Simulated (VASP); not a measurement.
# MgO (Periclase): quasiparticle gap under strain

How does the quasiparticle gap of MgO (Periclase) follow strain, and does the starting functional get the slope right? The cell is of the rock-salt type, one of the forms listed for this formula. The start is a cell from a database of measured crystal structures.

Main program and level: VASP 6.6.1; PBE; plane waves and PAW (Mg_GW, O_GW), in the first sound run; inputs show where later runs differ.

The database entry behind the starting cell differs from later determinations by our own check (about 0.1 % long), so it need not match the best structure at ambient conditions.

**1. The starting structure**

The structure is cubic, space group Fm-3m (No. 225). The conventional cell has a = 4.217 Å, b = 4.217 Å, c = 4.217 Å, α = 90.00°, β = 90.00°, γ = 90.00°. Nearest to Mg lie 6 O at 2.11 Å. Nearest to O lie 6 Mg at 2.11 Å. Farther neighbours and most contacts between anions are not listed.

**2. Ground state**

The orbitals come from a self-consistent PBE run with a tight EDIFF and a narrow smearing. KPOINTS_OPT adds the bands along a path, which shows whether the mesh holds the band edges.

Contents of INCAR:

```
SYSTEM = MgO
PREC = Accurate
ENCUT = 440
EDIFF = 1E-08
NELM = 100
ISMEAR = 0
SIGMA = 0.01
LREAL = .FALSE.
ALGO = Normal
GGA = PE
NBANDS = 10
LORBIT = 11
LWAVE = .TRUE.
LCHARG = .FALSE.
KPAR = 8
```

Contents of POSCAR:

```
MgO
1.0
    0.0000000000      2.1085000000      2.1085000000
    2.1085000000      0.0000000000      2.1085000000
    2.1085000000      2.1085000000      0.0000000000
Mg O
1 1
Direct
    0.0000000000      0.0000000000      0.0000000000
    0.5000000000      0.5000000000      0.5000000000
```

Contents of KPOINTS:

```
Automatic mesh
0
Gamma
8 8 8
0 0 0
```

Contents of KPOINTS_OPT:

```
Line mode
12
Line-mode
Reciprocal
  0.00000000   0.00000000   0.00000000 GAMMA
  0.50000000   0.00000000   0.50000000 X

  0.50000000   0.00000000   0.50000000 X
  0.50000000   0.25000000   0.75000000 W

  0.50000000   0.25000000   0.75000000 W
  0.37500000   0.37500000   0.75000000 K

  0.37500000   0.37500000   0.75000000 K
  0.00000000   0.00000000   0.00000000 GAMMA

  0.00000000   0.00000000   0.00000000 GAMMA
  0.50000000   0.50000000   0.50000000 L

  0.50000000   0.50000000   0.50000000 L
  0.62500000   0.25000000   0.62500000 U

  0.62500000   0.25000000   0.62500000 U
  0.50000000   0.25000000   0.75000000 W

  0.50000000   0.25000000   0.75000000 W
  0.50000000   0.50000000   0.50000000 L

  0.50000000   0.50000000   0.50000000 L
  0.37500000   0.37500000   0.75000000 K

  0.62500000   0.25000000   0.62500000 U
  0.50000000   0.00000000   0.50000000 X
```

Potentials, in the order of the species: Mg_GW and O_GW (PBE family, release 64).

The run is started by

```console
> mpirun -np 8 vasp_std
```

What it wrote:

```text
[banner, memory and clock lines left out]
running    8 mpi-ranks, on    1 nodes
 distrk:  each k-point on    1 cores,    8 groups
 distr:  one band on    1 cores,    1 groups

 POSCAR found type information on POSCAR MgO
 POSCAR found :  2 types and       2 ions
|                                                                             |
|           W    W    AA    RRRRR   N    N  II  N    N   GGGG   !!!           |
|           W    W   A  A   R    R  NN   N  II  NN   N  G    G  !!!           |
|           W    W  A    A  R    R  N N  N  II  N N  N  G       !!!           |
|           W WW W  AAAAAA  RRRRR   N  N N  II  N  N N  G  GGG   !            |
|           WW  WW  A    A  R   R   N   NN  II  N   NN  G    G                |
|           W    W  A    A  R    R  N    N  II  N    N   GGGG   !!!           |
|                                                                             |
|     For optimal performance we recommend to set                             |
|       NCORE = 2 up to number-of-cores-per-socket                            |
|     NCORE specifies how many cores store one orbital (NPAR=cpu/NCORE).      |
|     This setting can greatly improve the performance of VASP for DFT.       |
|     The default, NCORE=1 might be grossly inefficient on modern             |
|     multi-core architectures or massively parallel machines. Do your        |
|     Unfortunately you need to use the default for GW and RPA                |
|     calculations (for HF NCORE is supported but not extensively tested      |
|     yet).                                                                   |
|                                                                             |

 LDA part: xc-table for (Slater+PW92), standard interpolation
 POSCAR, INCAR and KPOINTS ok, starting setup
 FFT: planning ... GRIDC
 FFT: planning ... GRID_SOFT
 FFT: planning ... GRID
 WAVECAR not read
 entering main loop
       N       E                     dE             d eps       ncg     rms          rms(c)
DAV:   1     0.319839757487E+02    0.31984E+02   -0.49999E+03   628   0.676E+02
DAV:   2    -0.122092186829E+02   -0.44193E+02   -0.40861E+02   640   0.214E+02
DAV:   3    -0.134701071858E+02   -0.12609E+01   -0.12596E+01   780   0.324E+01
DAV:   4    -0.134749453517E+02   -0.48382E-02   -0.48377E-02   686   0.207E+00
DAV:   5    -0.134749840927E+02   -0.38741E-04   -0.38740E-04   780   0.172E-01    0.712E+00
DAV:   6    -0.119437662875E+02    0.15312E+01   -0.89869E+00   804   0.280E+01    0.234E+00
DAV:   7    -0.119258645855E+02    0.17902E-01   -0.49986E-02   674   0.327E+00    0.136E+00
DAV:   8    -0.119186336995E+02    0.72309E-02   -0.28516E-02   626   0.294E+00    0.170E-01
DAV:   9    -0.119185715696E+02    0.62130E-04   -0.21959E-03   824   0.571E-01    0.772E-02
DAV:  10    -0.119186085847E+02   -0.37015E-04   -0.44764E-04   650   0.244E-01    0.600E-03
DAV:  11    -0.119186088700E+02   -0.28538E-06   -0.48369E-06   678   0.244E-02    0.346E-03
DAV:  12    -0.119186087664E+02    0.10368E-06   -0.34513E-07   668   0.565E-03    0.150E-03
DAV:  13    -0.119186087160E+02    0.50314E-07   -0.17789E-07   782   0.474E-03    0.729E-05
DAV:  14    -0.119186087042E+02    0.11803E-07   -0.78129E-10   372   0.365E-04    0.267E-05
DAV:  15    -0.119186087016E+02    0.26052E-08   -0.20459E-10   376   0.220E-04
   1 F= -.11918609E+02 E0= -.11918609E+02  d E =-.219966E-13
 Start KPOINTS_OPT (optional k-point list driver)
k-point batch [1-29\120]
       N       E                     dE             ncg
DAV:   1     0.559500937526E+03   -0.81665E+04      620
DAV:   2    -0.501780677772E+03   -0.10613E+04      676
DAV:   3    -0.534337232084E+03   -0.32557E+02      748
DAV:   4    -0.534499681062E+03   -0.16245E+00      680
DAV:   5    -0.534501408974E+03   -0.17279E-02      776
DAV:   6    -0.534501430327E+03   -0.21353E-04      726
DAV:   7    -0.534501430578E+03   -0.25055E-06      814
DAV:   8    -0.534501430578E+03   -0.75738E-09      650
[...]
k-point batch [117-120\120]
       N       E                     dE             ncg
DAV:   1     0.856084188824E+04   -0.13613E+04       96
DAV:   2     0.843992134528E+04   -0.12092E+03       94
DAV:   3     0.843695950399E+04   -0.29618E+01       96
DAV:   4     0.843694010540E+04   -0.19399E-01      106
DAV:   5     0.843693992308E+04   -0.18232E-03      108
DAV:   6     0.843693992164E+04   -0.14413E-05      100
DAV:   7     0.843693992162E+04   -0.22232E-07      116
DAV:   8     0.843693992162E+04   -0.16189E-09       84
 writing wavefunctions
```

The job ended after 3.6 s (8 MPI ranks of AMD EPYC 9R14 (Zen 4), shared host; peak memory 0.82 GiB).

Lines that name or quote the potential files are left out of all logs, and their timing lines are given in words.

OUTCAR, selected parts (step 2):

```text
ion  position               nearest neighbor table
   1  0.000  0.000  0.000-   2 2.11   2 2.11   2 2.11   2 2.11   2 2.11   2 2.11
   2  0.500  0.500  0.500-   1 2.11   1 2.11   1 2.11   1 2.11   1 2.11   1 2.11

  LATTYP: Found a face centered cubic cell.
 ALAT       =     4.2170000000

 Subroutine GETGRP returns: Found 48 space group operations
 (whereof 48 operations were pure point group operations)

The static configuration has the point symmetry O_h .

 Found     29 irreducible k-points:

   k-points           NKPTS =     29   k-points in BZ     NKDIM =     29   number of bands    NBANDS=     10

   dimension x,y,z NGX =    20 NGY =   20 NGZ =   20
   dimension x,y,z NGXF=    40 NGYF=   40 NGZF=   40

   ENCUT  =  440.0 eV  32.34 Ry    5.69 a.u.   5.10  5.10  5.10*2*pi/ulx,y,z

   NELECT =       8.0000    total number of electrons

 k-points in reciprocal lattice and weights: Automatic mesh
   0.00000000  0.00000000  0.00000000       0.002
   0.12500000  0.00000000  0.00000000       0.016
   0.25000000  0.00000000  0.00000000       0.016
   0.37500000  0.00000000  0.00000000       0.016
   0.50000000  0.00000000  0.00000000       0.008
   0.12500000  0.12500000  0.00000000       0.012
   0.25000000  0.12500000  0.00000000       0.047
   0.37500000  0.12500000  0.00000000       0.047
   0.50000000  0.12500000  0.00000000       0.047
[...]
-0.37500000  0.50000000  0.12500000       0.023
  -0.25000000  0.50000000  0.25000000       0.012

 average (electrostatic) potential at core
       1 -35.0746       2 -69.6292

 E-fermi :   3.2038

 k-point     1 :       0.0000    0.0000    0.0000
  band No.  band energies     occupation
      1     -14.0913      2.00000
      2       3.1578      2.00000
      3       3.1578      2.00000
      4       3.1578      2.00000
      5       7.8492      0.00000
      6      18.9458      0.00000
      7      18.9458      0.00000
      8      18.9458      0.00000
      9      22.8513      0.00000
    ...

 k-point     2 :       0.1250    0.0000    0.0000
  band No.  band energies     occupation
      1     -13.9273      2.00000
      2       2.2092      2.00000
      3       3.0588      2.00000
      4       3.0588      2.00000
      5       8.7655      0.00000
      6      17.2645      0.00000
      7      19.2999      0.00000
      8      19.2999      0.00000
      9      23.6010      0.00000
    ...

 k-point     3 :       0.2500    0.0000    0.0000
  band No.  band energies     occupation
      1     -13.5070      2.00000
      2       0.5085      2.00000
      3       2.8225      2.00000
      4       2.8225      2.00000
      5      10.2137      0.00000
      6      15.7125      0.00000
      7      19.7661      0.00000
      8      19.7661      0.00000
      9      23.2194      0.00000
    ...

  Total       -0.0348198     -0.0348198     -0.0348198     -0.0000000      0.0000000     -0.0000000
  in kB       -2.9756773     -2.9756773     -2.9756773     -0.0000000      0.0000000     -0.0000000
  external PRESSURE =      -2.9756773 kB  Pullay stress =       0.0000000 kB

  energy-cutoff  :      440.00
  volume of cell :       18.75
      direct lattice vectors                 reciprocal lattice vectors
     0.000000000  2.108500000  2.108500000    -0.237135404  0.237135404  0.237135404
     2.108500000  0.000000000  2.108500000     0.237135404 -0.237135404  0.237135404
     2.108500000  2.108500000  0.000000000     0.237135404  0.237135404 -0.237135404

 POSITION                                       TOTAL-FORCE (eV/Angst)
 -----------------------------------------------------------------------------------
      0.00000      0.00000      0.00000        -0.000000      0.000000     -0.000000
      2.10850      2.10850      2.10850         0.000000     -0.000000      0.000000
 -----------------------------------------------------------------------------------
    total drift:                                0.000000      0.000000      0.000000

  FREE ENERGIE OF THE ION-ELECTRON SYSTEM (eV)
  ---------------------------------------------------
  free  energy   TOTEN  =       -11.9186087016 eV

  energy  without entropy=      -11.9186087016  energy(sigma->0) =      -11.91860870

 total charge
# of ion       s       p       d       tot
------------------------------------------
    1        0.145   0.178   0.079   0.402
    2        1.521   3.516   0.000   5.038
--------------------------------------------------
tot          1.667   3.695   0.079   5.440

[... 3 further parts left out ...]
```

Numbers from this step:

* free energy (TOTEN): -11.92 eV
* Fermi energy: 3.204 eV
* pressure: -0.2976 GPa
* least gap on mesh and path: 4.691 eV
* least direct gap on mesh and path: 4.691 eV

The highest empty bands on the path are converged less tightly, to about 0.1 eV. The electronic bands at the labelled points (eV, zero at the valence-band top; v1 is the highest filled band, c1 the lowest empty one):

| point | v3 | v2 | v1 | c1 | c2 |
| --- | --- | --- | --- | --- | --- |
| Γ | 0.00 | 0.00 | 0.00 | 4.69 | 15.79 |
| 0.55 of the way | -2.87 | -0.82 | -0.82 | 8.40 | 10.81 |
| X | -4.07 | -1.34 | -1.34 | 9.12 | 9.93 |
| 0.55 of the way | -3.71 | -1.98 | -1.59 | 10.14 | 10.96 |
| W | -2.94 | -2.94 | -1.76 | 11.63 | 11.63 |
| 0.45 of the way | -3.31 | -2.69 | -1.49 | 10.74 | 11.89 |
| K | -3.48 | -2.70 | -1.14 | 10.08 | 11.73 |
| 0.45 of the way | -3.14 | -1.39 | -0.46 | 8.51 | 11.86 |
| Γ | 0.00 | 0.00 | 0.00 | 4.69 | 15.79 |
| 0.55 of the way | -2.95 | -0.38 | -0.38 | 7.26 | 12.42 |
| L | -4.60 | -0.65 | -0.65 | 7.88 | 12.56 |
| 0.45 of the way | -4.21 | -1.57 | -0.81 | 9.06 | 12.31 |
| U | -3.48 | -2.70 | -1.14 | 10.08 | 11.73 |
| 0.45 of the way | -3.36 | -2.69 | -1.40 | 10.56 | 11.84 |
| W | -2.94 | -2.94 | -1.76 | 11.63 | 11.63 |
| 0.45 of the way | -3.88 | -2.08 | -1.05 | 9.90 | 12.10 |
| L | -4.60 | -0.65 | -0.65 | 7.88 | 12.56 |
| 0.45 of the way | -4.21 | -1.57 | -0.81 | 9.06 | 12.31 |
| K | -3.48 | -2.70 | -1.14 | 10.08 | 11.73 |
| jump to U | -3.48 | -2.70 | -1.14 | 10.08 | 11.73 |
| 0.45 of the way | -3.89 | -1.87 | -1.28 | 9.56 | 10.55 |
| X | -4.07 | -1.34 | -1.34 | 9.12 | 9.93 |

Of the projections kept (Mg, O), the largest for each band there; the rest of the weight can lie on other orbitals:

| point | v3 | v2 | v1 | c1 | c2 |
| --- | --- | --- | --- | --- | --- |
| Γ | O 0.98 | O 0.98 | O 0.98 | O 0.54 | Mg 1.00 |
| X | O 0.84 | O 0.93 | O 0.93 | Mg 1.00 | Mg 0.89 |
| W | O 0.87 | O 0.87 | O 0.89 | O 0.68 | O 0.68 |
| K | O 0.86 | O 0.86 | O 0.94 | Mg 0.68 | Mg 0.67 |
| Γ | O 0.98 | O 0.98 | O 0.98 | O 0.54 | Mg 1.00 |
| L | O 0.79 | O 0.96 | O 0.96 | Mg 0.60 | O 0.72 |

The electronic bands as a text plot (rows in eV, shown from -4.6 to 9.7 only):

```
    9.4 |      ++ ++        +                        +     +   ++
    8.8 |     +  +                          +         +   +
    8.2 |    +               +             +           + +
    7.6 |                     +        ++++             +
    7.0 |   +                         +
    6.4 |                      +     +
    5.9 |  +                        +
    5.3 | +                     +  +
    4.7 |+                       ++
    4.1 |
    3.5 |
    2.9 |
    2.3 |
    1.7 |
    1.1 |
    0.5 |
   -0.1 |***                  *********
   -0.7 | * ***           ***** *  *   *******       ********
   -1.3 |  *   *****   ***   * *    *      ** ***  ** *   *  ****
   -1.9 |   *      ****     *        *       *   **  *     *   *
   -2.5 |            * *****  *               **** **       ***
   -3.1 |    **      ***     *        *         ****
   -3.7 |      **  **   *****          *     ***    *       ****
   -4.3 |        **                     *****        *******    *
         Γ       X    W  K        Γ      L     U  W     L   K|U X
```

The cell has a gap of 4.69 eV on mesh and path.

**3. Empty bands**

ALGO = Exact makes the empty bands from the converged ground state in one step. LOPTICS writes the k-derivatives of the orbitals (WAVEDER), which give the long-wavelength limit of the screening.

Contents of INCAR:

```
SYSTEM = MgO
PREC = Accurate
ENCUT = 440
ISMEAR = 0
SIGMA = 0.01
LREAL = .FALSE.
GGA = PE
NBANDS = 80
ALGO = Exact
NELM = 1
LWAVE = .TRUE.
LCHARG = .FALSE.
LOPTICS = .TRUE.
NEDOS = 1000
CSHIFT = 0.1
```

POSCAR is that of step 2.

KPOINTS is that of step 2.

The run is started by

```console
> mpirun -np 8 vasp_std
```

What it wrote:

```text
[banner, memory and clock lines left out]
running    8 mpi-ranks, on    1 nodes
 distrk:  each k-point on    8 cores,    1 groups
 distr:  one band on    1 cores,    8 groups

 POSCAR found type information on POSCAR MgO
 POSCAR found :  2 types and       2 ions
 [... a notice as in an earlier step ...]

 LDA part: xc-table for (Slater+PW92), standard interpolation
 found WAVECAR, reading the header
  number of bands has changed, file:    10 present:    80
  trying to continue reading WAVECAR, but it might fail
 POSCAR, INCAR and KPOINTS ok, starting setup
 FFT: planning ... GRIDC
 FFT: planning ... GRID_SOFT
 FFT: planning ... GRID
 reading WAVECAR
 random initialization beyond band           10
 the WAVECAR file was read successfully
 initial charge from wavefunction
 entering main loop
       N       E                     dE             d eps       ncg     rms          rms(c)
DIA:   1    -0.119186087006E+02   -0.11919E+02    0.00000E+00     0   0.000E+00
   1 F= -.11918609E+02 E0= -.11918609E+02  d E =-.741791E-46
 writing wavefunctions
 optical routines
 imaginary and real dielectric function
 recalculating local potential from charge density
 direction            1
 direction            2
 direction            3
```

Run time: 4 s. Hardware: 8 MPI ranks; peak memory 0.74 GiB.

Parts of OUTCAR (step 3):

```text
The static configuration has the point symmetry O_h .

 Found     29 irreducible k-points:

   k-points           NKPTS =     29   k-points in BZ     NKDIM =     29   number of bands    NBANDS=     80

   NELECT =       8.0000    total number of electrons

 E-fermi :   3.2558

 k-point     4 :       0.3750    0.0000    0.0000
  band No.  band energies     occupation
      1     -13.0334      2.00000
      2      -0.8966      2.00000
      3       2.6005      2.00000
      4       2.6005      2.00000
      5      10.9352      0.00000
      6      15.5017      0.00000
      7      19.5640      0.00000
      8      19.5640      0.00000
      9      24.2607      0.00000
    ...

  Total       -0.0348937     -0.0348937     -0.0348937      0.0000000      0.0000000     -0.0000000
  in kB       -2.9819980     -2.9819980     -2.9819980      0.0000000      0.0000000     -0.0000000
  external PRESSURE =      -2.9819980 kB  Pullay stress =       0.0000000 kB

 POSITION                                       TOTAL-FORCE (eV/Angst)
 -----------------------------------------------------------------------------------
      0.00000      0.00000      0.00000         0.000000     -0.000000      0.000000
      2.10850      2.10850      2.10850        -0.000000      0.000000     -0.000000
 -----------------------------------------------------------------------------------
    total drift:                                0.000000      0.000000      0.000000

  FREE ENERGIE OF THE ION-ELECTRON SYSTEM (eV)
  ---------------------------------------------------
  free  energy   TOTEN  =       -11.9186087006 eV

  energy  without entropy=      -11.9186087006  energy(sigma->0) =      -11.91860870

 plasma frequency squared (from intraband transitions) (eV^2)
  --------------------------------------------------------------------------------------
       0.000       0.000       0.000
      -0.000       0.000       0.000
       0.000       0.000       0.000

[... 13 parts as in an earlier step ...]
```

The gap is read on the k-mesh alone, so it is an upper bound where the band edges lie off the mesh.

Numbers from this step:

```yaml
gap_on_the_k_mesh: 4.691 eV
least_direct_gap_on_the_k_mesh: 4.691 eV
```

WAVECAR now holds 80 bands for 8 electrons. Its independent-particle dielectric tensor has xx, yy, zz = 3.2, 3.2, 3.2 on this mesh, which isn't tested for convergence in mesh or bands and lacks local fields.

(Part 1 of 4 ends here.)

[Lines on the potential files, build, host, timing and source positions are cut from VASP's logs without a mark.]

[Logs are printed without paths, hosts, clocks, repeated set-up lines and the standing remarks that a program may print on its own settings, such as how far it seeks lower states.]

[Hosts, paths, dates, database ids (printed as entryN), source tags and the programs' standing remarks are cut or masked in the printed files.]

[Pressures printed for these runs are not shown converged in the cutoff: they can be off by several GPa and have the wrong sign.]

[In band tables of VASP the shares of atoms and orbitals are scaled to a sum of 1 inside the atoms' spheres.]
